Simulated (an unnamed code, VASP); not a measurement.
**Cross-check of ZnGa2Te4 (I-4) between VASP and the unnamed code**

Aim: how closely do two programs agree when they are given the same cell, functional and k mesh? The two relaxations start from unlike cells of this crystal (the structure described is the unnamed code's start), so only their ends are compared.

Program: the unnamed code. Level of theory: plane waves, with VASP 6.6.1 beside it; LDA. Results are calculated unless marked as measured.

## 1. Set-up

The structure is tetragonal, space group I-4 (No. 82). Conventional cell: a = 6.014 Å, b = 6.014 Å, c = 11.923 Å, α = 90.00°, β = 90.00°, γ = 90.00°. Zn has 4 Te at 2.66 Å nearest. Ga has 4 Te at 2.64 Å nearest. Nearest to Ga lie 4 Te at 2.64 Å. Nearest to Te lie 2 Ga at 2.64 Å and 1 Zn at 2.66 Å. Farther neighbours and most contacts between anions are not listed.

## 2. The unnamed code: relaxation of cell and atoms, LDA

The unnamed code runs on its default PAW (the set named soft_2) files.

The relaxed volume is the usual yardstick between codes: in a stiff, nearly cubic crystal its relative difference is about their pressure difference at one cell divided by the bulk modulus.

input.yaml

```yaml
crystal:
  lattice:
    - [-3.0068658, 3.0068658, 5.9616955]
    - [3.0068658, -3.0068658, 5.9616955]
    - [3.0068658, 3.0068658, -5.9616955]
  atoms:
    - { symbol: Zn, position: [0.0, 0.0, 0.0] }
    - { symbol: Ga, position: [0.5, 0.5, 0.0] }
    - { symbol: Ga, position: [0.25, 0.75, 0.5] }
    - { symbol: Te, position: [0.39751617, 0.8943658, 0.0269762] }
    - { symbol: Te, position: [0.1056342, 0.1326104, 0.50315037] }
    - { symbol: Te, position: [0.62946003, 0.60248383, 0.49684963] }
    - { symbol: Te, position: [0.8673896, 0.37053997, 0.9730238] }
basis:
  ecutwfc: 420
  xc_grid: 2
hamiltonian:
  xc: lda
kpoints:
  mp_grid: { grid: [6, 6, 6] }
scf:
  occupations: { method: fermi_dirac, width: 0.01 }
  max_iter: 150
output:
  forces: true
  stress: true
relax:
  f_tol: 0.01
  max_steps: 60
  cell: {}
checkpoint:
  write: "../lda.run"
  compress: false
  write_wavefunctions: false
  write_every: 100000
```

Command:

```sh
dft run input.yaml --threads 1 --pin off --max-ram 2355MiB --backend cpu --events-out ev --progress --plain --runs-dir out
```

Numbers of over 12 decimals in the logs are rounded to 6 here.

Log:

```text
Engine: dft, x86_64-unknown-linux-gnu
Pseudopotentials: kind: paw
Pseudopotential: Zn, paw, valence charge 12, recommended cutoff 420 eV (normal), Zn.paw
Pseudopotential: Ga, paw, valence charge 13, recommended cutoff 420 eV (normal), Ga.paw
Pseudopotential: Te, paw, valence charge 16, recommended cutoff 420 eV (normal), Te.paw
Functional definition: SPW92
  exchange = slater_x
  correlation = pw_c
Crystal: 7 atoms, lattice volume = 215.605 Å³
Basis set: ecut = 420 eV, 4187 PW (Γ), exchange–correlation on 100×100×100 points (8 copies of the dense FFT grid, shifted against one another)
Bands: 62, of which v1, the nominal top of the filled ones, is band 51 counted from 1 (50 counted from 0)
Symmetry: 4 space group operations
Space group: I-4 (ITA 82), of the structure as read, at distance tolerance 6.0e-5 Å
k-points: 36 of 216 (time reversal used)
Non-local potential: Zn, projectors of the file, l = 0: 2, l = 1: 2, l = 2: 3, l = 3: 1
Non-local potential: Ga, projectors of the file, l = 0: 2, l = 1: 2, l = 2: 3, l = 3: 1
Non-local potential: Te, projectors of the file, l = 0: 2, l = 1: 2, l = 2: 2, l = 3: 2
PAW form: soft (Blöchl's): semilocal exchange-correlation on the pseudo side does not see the compensation charge
PAW frozen core: Zn, regenerated for the run's functional, and the local potential with it (the file was generated under x = pbe(κ = 0.804, μ = 0.219515), c = pbe(β = 0.066725))
PAW frozen core: Ga, regenerated for the run's functional, and the local potential with it (the file was generated under x = pbe(κ = 0.804, μ = 0.219515), c = pbe(β = 0.066725))
PAW frozen core: Te, regenerated for the run's functional, and the local potential with it (the file was generated under x = pbe(κ = 0.804, μ = 0.219515), c = pbe(β = 0.066725))
PAW one-centre angular grid: Zn, 590 points (default); XC on 64 Gauss nodes
PAW one-centre angular grid: Ga, 590 points (default); XC on 64 Gauss nodes
PAW one-centre angular grid: Te, 590 points (default); XC on 64 Gauss nodes
Initial density: superposition of atomic densities (neutral atoms: chi_scale 0, normalization atom), corrected by the library's trained network
Initial wavefunctions: pseudopotential atomic-orbital guess
Functional: x = slater, c = lda
SCF iter   1: F=—  HF=-37971.152796 eV  |F-HF|=—  |Δ(HF+E_count)|=         —  Δρ=4.77e-3  dr2=2.29e-2  ethr=1.77e-3  ⟨swp⟩=6.1  Hψ=8794  notcnv=0  defer=13
preconditioner: auto → Resta (q_TF=auto, 2.408 Å⁻¹)  ε∞=3.6  [insulator: Δε(μ)=0.940 eV  Ē_g=12.372 eV  σ=0.010 eV  W_gap=1.00  n_scr=60 (ndim 8)  ℏωp=19.9 eV  f_vac=0.072  D(μ)=0.00/eV (n_scr^D=0)  ε∞_Penn≈3.6]
SCF iter   2: F=—  HF=-37971.142366 eV  |F-HF|=—  |Δ(HF+E_count)|=   1.04e-2  Δρ=2.34e-3  dr2=5.82e-3  ethr=2.25e-5  ⟨swp⟩=2.9  Hψ=4121  notcnv=0  defer=171
SCF iter   3: F=—  HF=-37971.142233 eV  |F-HF|=—  |Δ(HF+E_count)|=   1.33e-4  Δρ=1.15e-3  dr2=1.61e-3  ethr=5.70e-6  ⟨swp⟩=3.2  Hψ=4731  notcnv=0  defer=171
SCF iter   4: F=—  HF=-37971.141465 eV  |F-HF|=—  |Δ(HF+E_count)|=   7.67e-4  Δρ=2.70e-4  dr2=1.41e-4  ethr=1.58e-6  ⟨swp⟩=2.0  Hψ=3399  notcnv=0  defer=171
SCF iter   5: F=—  HF=-37971.141463 eV  |F-HF|=—  |Δ(HF+E_count)|=   1.94e-6  Δρ=1.12e-4  dr2=2.63e-5  ethr=1.38e-7  ⟨swp⟩=2.0  Hψ=3998  notcnv=0  defer=171
SCF iter   6: F=—  HF=-37971.141438 eV  |F-HF|=—  |Δ(HF+E_count)|=   2.51e-5  Δρ=3.13e-5  dr2=3.59e-6  ethr=2.58e-8  ⟨swp⟩=2.0  Hψ=3177  notcnv=0  defer=171
SCF iter   7: F=—  HF=-37971.141438 eV  |F-HF|=—  |Δ(HF+E_count)|=   1.01e-7  Δρ=2.07e-5  dr2=7.99e-7  ethr=3.52e-9  ⟨swp⟩=2.0  Hψ=3897  notcnv=0  defer=171
SCF iter   8: F=-37971.141438 eV  HF=-37971.141438 eV  |F-HF|=9.65e-9  |Δ(HF+E_count)|=   1.57e-8  Δρ=4.57e-6  dr2=5.50e-8  ethr=9.80e-11  ⟨swp⟩=3.0  Hψ=9206  notcnv=0
SCF 1 converged in 8 iterations: F = -37971.141438 eV  dr2 = 5.50e-8
  greatest PAW one-centre occupation: 0.999 electrons in one spin orbital (limit 2), on the Te atom at site 4 (counted from 0), in its partial waves of l = 2
relax step   1: F+E_penalty+E_count = -37971.14143819 eV  Δ(F+E_penalty+E_count) = +0.000e0 eV  max|allowed force component| = 4.042e-2 eV/Å  Δτ_max = 0.0000 Å  P = -2.389 GPa  Ω = 215.605 Å³  (8 SCF iters, dr2 threshold 1.00e-7 eV, accepted)
[...]
relax step   3: F+E_penalty+E_count = -37971.26394966 eV  Δ(F+E_penalty+E_count) = -1.225e-1 eV  max|allowed force component| = 6.411e-3 eV/Å  Δτ_max = 0.0586 Å  P = -0.531 GPa  Ω = 203.087 Å³  energy of the carried Pulay correction = +2.652e-3 eV  (12 SCF iters, accepted)
[...]
relax step   4: F+E_penalty+E_count = -37971.26974091 eV  Δ(F+E_penalty+E_count) = -5.791e-3 eV  max|allowed force component| = 3.470e-3 eV/Å  Δτ_max = 0.0177 Å  P = +0.095 GPa  Ω = 199.637 Å³  energy of the carried Pulay correction = +3.411e-3 eV  (6 SCF iters, dr2 threshold 7.00e-7 eV, accepted)
[...]
relax step   5: F+E_penalty+E_count = -37971.26979695 eV  Δ(F+E_penalty+E_count) = -5.604e-5 eV  max|allowed force component| = 6.620e-3 eV/Å  Δτ_max = 0.0035 Å  P = +0.011 GPa  Ω = 200.128 Å³  energy of the carried Pulay correction = +3.302e-3 eV  (5 SCF iters, dr2 threshold 4.17e-8 eV, accepted)
[...]
relax step   6: F+E_penalty+E_count = -37971.26666687 eV  Δ(F+E_penalty+E_count) = +3.130e-3 eV  max|allowed force component| = 6.552e-3 eV/Å  Δτ_max = 0.0000 Å  P = +0.006 GPa  Ω = 200.128 Å³  stress off target by 1.08e-2 GPa  SCF on the basis re-selected at this cell (its energy is not comparable with the rows above)  (7 SCF iters)
basis re-selected at this cell: Δ(F+E_penalty+E_count) = +3.130e-3 eV, ΔP = -0.005 GPa vs the last step (what re-selecting the basis moved, of the pressure what is left beyond the Pulay correction that the steps carried, after the strain that the cell walked since its last selection, with what the two solves' SCF thresholds leave and, on support functions, any second-order correction that the steps lacked; it is no measure of the basis error at this ecutwfc). The dense FFT grid was sized anew with the basis: this SCF ran on 48×48×48 points, the steps before it on 50×50×50, so part of this shift can come from that change (see relax.cell in the input reference). [rest of the remark cut]
SCF converged after 7 iterations
Free energy (F): -37971.266667 eV
Harris-Foulkes:  -37971.266667 eV  (|F-HF|=0.00e0)
Internal energy: -37971.266667 eV  (E = F + TS)
E sigma→0 (E₀):  -37971.266667 eV
Fermi energy:    8.119927 eV
--- Per-component energies (eV) ---
  E_band       = -1209.236284
  E_kinetic    = 1092.687918
  E_local      = -11458.278148  (includes V_loc(G=0)·N_el)
  E_nonlocal   = 250.824527
  E_hartree    = 6126.355652
  E_xc         = -769.223801
  E_vxc        = -591.019993  (∫ρ·V_xc dr)
  E_paw        = -23622.059039  (= ΣΔE_a)
  E_vpaw       = -2756.160592  (= ΣTr[D̂ρ^β])
  E_aug_tail   = -0.001398  (compensation charges beyond the density's cutoff)
  E_ewald      = -9599.301123
  E_core_change = 7.728746  (= ΣΔE_core)
  E_smearing   = -0.000000  (= −TS)
  E_closure    = 0.000000  (closes the sum)
  Σ components = -37971.266667   (vs F -37971.266667, Δ=0.00e0)
--- Forces (eV/Å), atoms counted from 1 ---
  atom   1  Zn    -0.00000000     0.00000000     0.00000000
  atom   2  Ga    -0.00000000     0.00000000     0.00000000
  atom   3  Ga    -0.00000000     0.00000000     0.00000000
  atom   4  Te     0.00655232    -0.00629076     0.00546300
  atom   5  Te    -0.00629076    -0.00655232    -0.00546300
  atom   6  Te     0.00629076     0.00655232    -0.00546300
  atom   7  Te    -0.00655232     0.00629076     0.00546300
  max |Σ_I F_I| component: 1.91e-17 eV/Å
--- Stress (GPa, compression-positive) ---
        0.010771       0.000000      -0.000000
       -0.000000       0.010771       0.000000
       -0.000000       0.000000      -0.003590
  P = ⅓ Tr σ = 0.0060 GPa (0.060 kbar)
--- Relaxed structure (5 steps of the walk, 4 accepted, 1 SCFs on fresh bases) ---
  F+E_penalty+E_count = -37971.26666687 eV   max|allowed force component| = 6.552e-3 eV/Å   (the final SCF, on the basis selected at the relaxed cell)
  cell:  # Å, volume = 200.1284 Å³
    - [-2.928634, 2.928634, 5.833356]
    - [2.928634, -2.928634, 5.833356]
    - [2.928634, 2.928634, -5.833356]
  atoms:
    - { symbol: Zn, position: [1.0613664244012297e-19, 0, 0] }
    - { symbol: Ga, position: [0.500000, 0.500000, -2.4083106745168915e-19] }
    - { symbol: Ga, position: [0.250000, 0.75, 0.5] }
    - { symbol: Te, position: [0.406492, 0.905952, 0.042446] }
    - { symbol: Te, position: [0.094048, 0.136494, 0.500539] }
    - { symbol: Te, position: [0.635954, 0.593508, 0.499461] }
    - { symbol: Te, position: [0.863506, 0.364046, 0.957554] }
```

Run time: 2.1 min. Hardware: 1 thread of Intel Xeon 6975P-C (Granite Rapids), shared host; peak memory 0.72 GiB.

## 3. VASP: relaxation of cell and atoms, LDA

Its own start cell and the same functional (in two slightly different forms), mesh and smearing now go to VASP, with its own data sets.

Lines of VASP's logs that name or quote its potential files are left out.

INCAR

```
SYSTEM = ZnGa2Te4
PREC = Accurate
ENCUT = 500
EDIFF = 1E-07
NELM = 120
ISMEAR = -1
SIGMA = 0.01
LREAL = .FALSE.
ALGO = Normal
GGA = PW92
NBANDS = 38
LORBIT = 11
LWAVE = .FALSE.
LCHARG = .FALSE.
ISIF = 3
IBRION = 2
NSW = 80
EDIFFG = -0.005
LASPH = .TRUE.
GGA_COMPAT = .FALSE.
NELMIN = 4
EFERMI = MIDGAP
KPAR = 2
```

POSCAR

```
ZnGa2Te4
1.0
   -2.9330605218      2.9330605380      5.8315660596
    2.9330605218     -2.9330605380      5.8315660596
    2.9330605380      2.9330605218     -5.8315660596
Zn Ga Te
1 2 4
Direct
    0.0000000000      0.0000000000      0.0000000000
    0.5000000000      0.5000000000      0.0000000000
    0.2500000000      0.7500000000      0.5000000000
    0.4067426879      0.9063302384      0.0426379392
    0.0936697616      0.1363077008      0.5004124495
    0.6358952513      0.5932573121      0.4995875505
    0.8636922992      0.3641047487      0.9573620608
```

KPOINTS

```
Automatic mesh
0
Gamma
6 6 6
0 0 0
```

Potentials, in the order of the species: Zn, Ga_d and Te (LDA family, release 64).

Command:

```sh
mpirun -np 2 vasp_std
```

Log:

```text
[banner, memory and clock lines left out]
running    2 mpi-ranks, on    1 nodes
 distrk:  each k-point on    1 cores,    2 groups
 distr:  one band on    1 cores,    1 groups

 POSCAR found type information on POSCAR ZnGaTe
 POSCAR found :  3 types and       7 ions
|                                                                             |
|               ----> ADVICE to this user running VASP <----                  |
|                                                                             |
|     You enforced a specific xc type in the INCAR file but a different       |
|     [... a line on the potential file left out ...]
|     I HOPE YOU KNOW WHAT YOU ARE DOING!                                     |
|                                                                             |

 LDA part: xc-table for (Slater(with rela. corr.)+PW92), standard interpolation
 POSCAR, INCAR and KPOINTS ok, starting setup
 FFT: planning ... GRIDC
 FFT: planning ... GRID_SOFT
 FFT: planning ... GRID
 WAVECAR not read
 entering main loop
       N       E                     dE             d eps       ncg     rms          rms(c)
DAV:   1     0.485486204208E+03    0.48549E+03   -0.26606E+04  2786   0.186E+03
DAV:   2     0.451717725645E+02   -0.44031E+03   -0.42580E+03  2936   0.482E+02
DAV:   3    -0.232593457353E+02   -0.68431E+02   -0.65951E+02  3246   0.150E+02
DAV:   4    -0.268997267340E+02   -0.36404E+01   -0.36157E+01  3452   0.349E+01
DAV:   5    -0.270094682069E+02   -0.10974E+00   -0.10967E+00  3698   0.574E+00    0.113E+01
DAV:   6    -0.265952302198E+02    0.41424E+00   -0.11304E+00  3660   0.206E+01    0.783E+00
DAV:   7    -0.265316743179E+02    0.63556E-01   -0.59696E-01  3078   0.477E+00    0.148E+00
DAV:   8    -0.265272573621E+02    0.44170E-02   -0.40643E-02  3282   0.217E+00    0.454E-01
DAV:   9    -0.265262971503E+02    0.96021E-03   -0.72040E-03  3708   0.510E-01    0.219E-01
DAV:  10    -0.265263500870E+02   -0.52937E-04   -0.11228E-03  3580   0.292E-01    0.685E-02
DAV:  11    -0.265263637998E+02   -0.13713E-04   -0.14959E-04  3582   0.190E-01    0.395E-02
DAV:  12    -0.265263655127E+02   -0.17129E-05   -0.31170E-05  3648   0.102E-01    0.981E-03
DAV:  13    -0.265263658491E+02   -0.33641E-06   -0.69406E-06  3718   0.212E-02    0.247E-03
DAV:  14    -0.265263658517E+02   -0.26403E-08   -0.64338E-07  3276   0.751E-03
   1 F= -.26526366E+02 E0= -.26526366E+02  d E =-.265264E+02
 curvature:   0.00 expect dE= 0.000E+00 dE for cont linesearch  0.000E+00
 trial: gam= 0.00000 g(F)=  0.483E-05 g(S)=  0.522E-05 ort = 0.000E+00 (trialstep = 0.100E+01)
 search vector abs. value=  0.100E-04
 bond charge predicted
       N       E                     dE             d eps       ncg     rms          rms(c)
DAV:   1    -0.265263840175E+02   -0.18168E-04   -0.41137E-04  2972   0.116E-01    0.227E-02
DAV:   2    -0.265263782841E+02    0.57334E-05   -0.25080E-05  3376   0.561E-02    0.127E-02
DAV:   3    -0.265263748295E+02    0.34546E-05   -0.32822E-06  3958   0.189E-02    0.375E-03
DAV:   4    -0.265263746589E+02    0.17058E-06   -0.10644E-06  3114   0.809E-03    0.114E-03
DAV:   5    -0.265263746640E+02   -0.51095E-08   -0.14635E-07  2062   0.397E-03
   2 F= -.26526375E+02 E0= -.26526375E+02  d E =-.881232E-05
 trial-energy change:   -0.000009  1 .order   -0.000009   -0.000010   -0.000007
 step:   3.7755(harm=  3.7755)  dis= 0.00088  next Energy=   -26.526385 (dE=-0.190E-04)
 reached required accuracy - stopping structural energy minimisation
```

(Part 1 of 2 ends here.)

[Lines on the potential files, build, host, timing and source positions are cut from VASP's logs without a mark.]

[Logs are printed without paths, hosts, clocks, repeated set-up lines and the standing remarks that a program may print on its own settings, such as how far it seeks lower states.]

[Hosts, paths, dates, database ids (printed as entryN), source tags and the programs' standing remarks are cut or masked in the printed files.]

[VASP runs that did not converge can be left out without a line of their own.]
